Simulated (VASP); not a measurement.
**Vibrations of LaAlGe: a test of the settings**

How far do the zone-centre frequencies of LaAlGe depend on the numerical settings? The starting structure is a measured crystal structure from the Crystallography Open Database.

Method: Kohn-Sham DFT with plane waves and PAW; LDA, in VASP 6.6.1.

**1. Starting point**

It takes space group I4_1md (No. 109, tetragonal). The conventional cell has a = 4.336 Å, b = 4.336 Å, c = 14.828 Å, α = 90.00°, β = 90.00°, γ = 90.00°. Nearest to La lie 6 Ge at 3.28 to 3.31 Å and 6 Al at 3.30 Å. Ge has 3 Al at 2.47 to 2.50 Å and 6 La at 3.28 to 3.31 Å nearest. Al has 3 Ge at 2.47 to 2.50 Å and 6 La at 3.30 Å nearest. Farther neighbours are not listed.

Coordinates:

```cif
data_structure
_symmetry_space_group_name_H-M 'I4_1md'
_symmetry_Int_Tables_number 109
_cell_length_a 4.3360
_cell_length_b 4.3360
_cell_length_c 14.8280
_cell_angle_alpha 90.000
_cell_angle_beta 90.000
_cell_angle_gamma 90.000
_cell_volume 278.78
loop_
_atom_site_label
_atom_site_type_symbol
_atom_site_symmetry_multiplicity
_atom_site_Wyckoff_symbol
_atom_site_fract_x
_atom_site_fract_y
_atom_site_fract_z
_atom_site_occupancy
La1 La 4 a 0.50000 0.00000 0.00000 1
Ge1 Ge 4 a 0.00000 0.50000 0.08400 1
Al1 Al 4 a 0.50000 0.00000 0.41770 1
```

**2. Reference modes**

The cell comes from a relaxation at this level, not shown (133.41 Å³).

Input file INCAR:

```
SYSTEM = LaAlGe
PREC = Accurate
ENCUT = 450
EDIFF = 1E-08
NELM = 100
ISMEAR = 1
SIGMA = 0.15
LREAL = .FALSE.
ALGO = Normal
GGA = CA
NBANDS = 34
LASPH = .TRUE.
LORBIT = 11
LWAVE = .FALSE.
LCHARG = .FALSE.
KPAR = 8
IBRION = 6
NFREE = 2
POTIM = 0.015
NSW = 1
ISIF = 2
```

Input file POSCAR:

```
LaAlGe
1.0
    0.0000000000     -4.2713862309      0.0000000000
   -4.2713862309      0.0000000000      0.0000000000
    2.1356931154     -2.1356931154     -7.3120443893
La Ge Al
2 2 2
Direct
    0.4991093178      0.0008906822      0.0017813643
    0.7491093178      0.2508906822      0.5017813643
    0.9163040644      0.5836959356      0.1673918710
    0.1663040644      0.8336959356      0.6673918710
    0.0828866177      0.4171133823      0.8342267647
    0.3328866177      0.6671133823      0.3342267647
```

Input file KPOINTS:

```
Automatic mesh
0
Gamma
8 8 8
0 0 0
```

Potentials, in the order of the species: La, Ge_d and Al (LDA family, release 64).

On the command line:

```
mpirun -np 8 vasp_std
```

Log:

```text
[banner, memory and clock lines left out]
running    8 mpi-ranks, on    1 nodes
 distrk:  each k-point on    1 cores,    8 groups
 distr:  one band on    1 cores,    1 groups

 POSCAR found type information on POSCAR LaGeAl
 POSCAR found :  3 types and       6 ions
|                                                                             |
|           W    W    AA    RRRRR   N    N  II  N    N   GGGG   !!!           |
|           W    W   A  A   R    R  NN   N  II  NN   N  G    G  !!!           |
|           W    W  A    A  R    R  N N  N  II  N N  N  G       !!!           |
|           W WW W  AAAAAA  RRRRR   N  N N  II  N  N N  G  GGG   !            |
|           WW  WW  A    A  R   R   N   NN  II  N   NN  G    G                |
|           W    W  A    A  R    R  N    N  II  N    N   GGGG   !!!           |
|                                                                             |
|     For optimal performance we recommend to set                             |
|       NCORE = 2 up to number-of-cores-per-socket                            |
|     NCORE specifies how many cores store one orbital (NPAR=cpu/NCORE).      |
|     This setting can greatly improve the performance of VASP for DFT.       |
|     The default, NCORE=1 might be grossly inefficient on modern             |
|     multi-core architectures or massively parallel machines. Do your        |
|     Unfortunately you need to use the default for GW and RPA                |
|     calculations (for HF NCORE is supported but not extensively tested      |
|     yet).                                                                   |
|                                                                             |

 LDA part: xc-table for (Slater(with rela. corr.)+CA(PZ))
 , standard interpolation
 POSCAR, INCAR and KPOINTS ok, starting setup
 FFT: planning ... GRIDC
 FFT: planning ... GRID_SOFT
 FFT: planning ... GRID
 WAVECAR not read
 entering main loop
       N       E                     dE             d eps       ncg     rms          rms(c)
DAV:   1     0.579160971580E+03    0.57916E+03   -0.21772E+04  4172   0.282E+03
DAV:   2     0.936886550812E+02   -0.48547E+03   -0.46929E+03  5268   0.582E+02
DAV:   3    -0.252125531972E+02   -0.11890E+03   -0.11766E+03  6412   0.245E+02
DAV:   4    -0.338220599939E+02   -0.86095E+01   -0.85192E+01  7062   0.699E+01
DAV:   5    -0.345664606424E+02   -0.74440E+00   -0.74289E+00  7648   0.191E+01    0.618E+00
DAV:   6    -0.345015820786E+02    0.64879E-01   -0.14995E+00  7552   0.716E+00    0.321E+00
DAV:   7    -0.344277622164E+02    0.73820E-01   -0.26281E-01  6968   0.367E+00    0.650E-01
DAV:   8    -0.344266961489E+02    0.10661E-02   -0.41690E-02  7744   0.132E+00    0.191E-01
DAV:   9    -0.344268231102E+02   -0.12696E-03   -0.57007E-03  7496   0.520E-01    0.958E-02
DAV:  10    -0.344269176365E+02   -0.94526E-04   -0.82417E-04  7752   0.170E-01    0.394E-02
DAV:  11    -0.344269239850E+02   -0.63485E-05   -0.14415E-04  7456   0.784E-02    0.105E-02
DAV:  12    -0.344269256464E+02   -0.16614E-05   -0.22793E-05  7936   0.286E-02    0.649E-03
DAV:  13    -0.344269258921E+02   -0.24572E-06   -0.44435E-06  6336   0.144E-02    0.124E-03
DAV:  14    -0.344269259279E+02   -0.35797E-07   -0.71414E-07  7640   0.562E-03    0.327E-04
DAV:  15    -0.344269259351E+02   -0.71859E-08   -0.11886E-07  5760   0.210E-03    0.296E-04
DAV:  16    -0.344269259376E+02   -0.24602E-08   -0.24224E-08  4936   0.136E-03
   1 F= -.34426926E+02 E0= -.34427357E+02  d E =0.129322E-02
[... from here on, the cycles between the ionic steps are left out ...]
   2 F= -.34426135E+02 E0= -.34426568E+02  d E =0.129896E-02
   3 F= -.34426134E+02 E0= -.34426567E+02  d E =0.129895E-02
   4 F= -.34426210E+02 E0= -.34426644E+02  d E =0.129947E-02
   5 F= -.34426212E+02 E0= -.34426645E+02  d E =0.129947E-02
   6 F= -.34426208E+02 E0= -.34426612E+02  d E =0.121319E-02
   7 F= -.34426214E+02 E0= -.34426660E+02  d E =0.133858E-02
   8 F= -.34426671E+02 E0= -.34427102E+02  d E =0.129269E-02
   9 F= -.34426678E+02 E0= -.34427109E+02  d E =0.129269E-02
  10 F= -.34425830E+02 E0= -.34426265E+02  d E =0.130628E-02
  11 F= -.34425823E+02 E0= -.34426258E+02  d E =0.130629E-02
  12 F= -.34425707E+02 E0= -.34426167E+02  d E =0.138186E-02
  13 F= -.34425696E+02 E0= -.34426102E+02  d E =0.121780E-02
  14 F= -.34425825E+02 E0= -.34426260E+02  d E =0.130488E-02
  15 F= -.34425825E+02 E0= -.34426260E+02  d E =0.130488E-02
  16 F= -.34426728E+02 E0= -.34427160E+02  d E =0.129857E-02
  17 F= -.34426728E+02 E0= -.34427160E+02  d E =0.129857E-02
  18 F= -.34425695E+02 E0= -.34426121E+02  d E =0.127841E-02
 Finite differences progress:
  Degree of freedom:   9/  9
  Displacement:        1/  2
  Total:              17/ 18
 bond charge predicted
       N       E                     dE             d eps       ncg     rms          rms(c)
DAV:   1    -0.344253920405E+02    0.30261E-03   -0.92291E-02  7434   0.121E+00    0.111E-01
DAV:   2    -0.344257664700E+02   -0.37443E-03   -0.76592E-03 10288   0.646E-01    0.522E-02
DAV:   3    -0.344256885656E+02    0.77904E-04   -0.77365E-04 11808   0.198E-01    0.303E-02
DAV:   4    -0.344256845316E+02    0.40341E-05   -0.14474E-04  9930   0.125E-01    0.206E-02
DAV:   5    -0.344256811885E+02    0.33430E-05   -0.46325E-05 11224   0.516E-02    0.434E-03
DAV:   6    -0.344256812052E+02   -0.16633E-07   -0.74794E-06  9670   0.300E-02    0.396E-03
DAV:   7    -0.344256812952E+02   -0.90065E-07   -0.13474E-06 12144   0.106E-02    0.195E-03
DAV:   8    -0.344256812900E+02    0.52869E-08   -0.30756E-07  9698   0.555E-03    0.638E-04
DAV:   9    -0.344256812868E+02    0.31760E-08   -0.36220E-08  7144   0.231E-03
  19 F= -.34425681E+02 E0= -.34426121E+02  d E =0.132041E-02
 Finite differences progress:
  Degree of freedom:   9/  9
  Displacement:        2/  2
  Total:              18/ 18
```

It took 18 min on 8 MPI ranks of Intel Xeon Platinum 8259CL at 2.50GHz (Skylake/Cascade Lake), shared host; peak memory 7.2 GiB.

The logs omit lines about the potential files and the build; timing stands in the text.

(Part 1 of 3 ends here.)

[Lines on the potential files, build, host, timing and source positions are cut from VASP's logs without a mark.]

[Logs are printed without paths, hosts, clocks, repeated set-up lines and the standing remarks that a program may print on its own settings, such as how far it seeks lower states.]

[Hosts, paths, dates, database ids (printed as entryN), source tags and the programs' standing remarks are cut or masked in the printed files.]
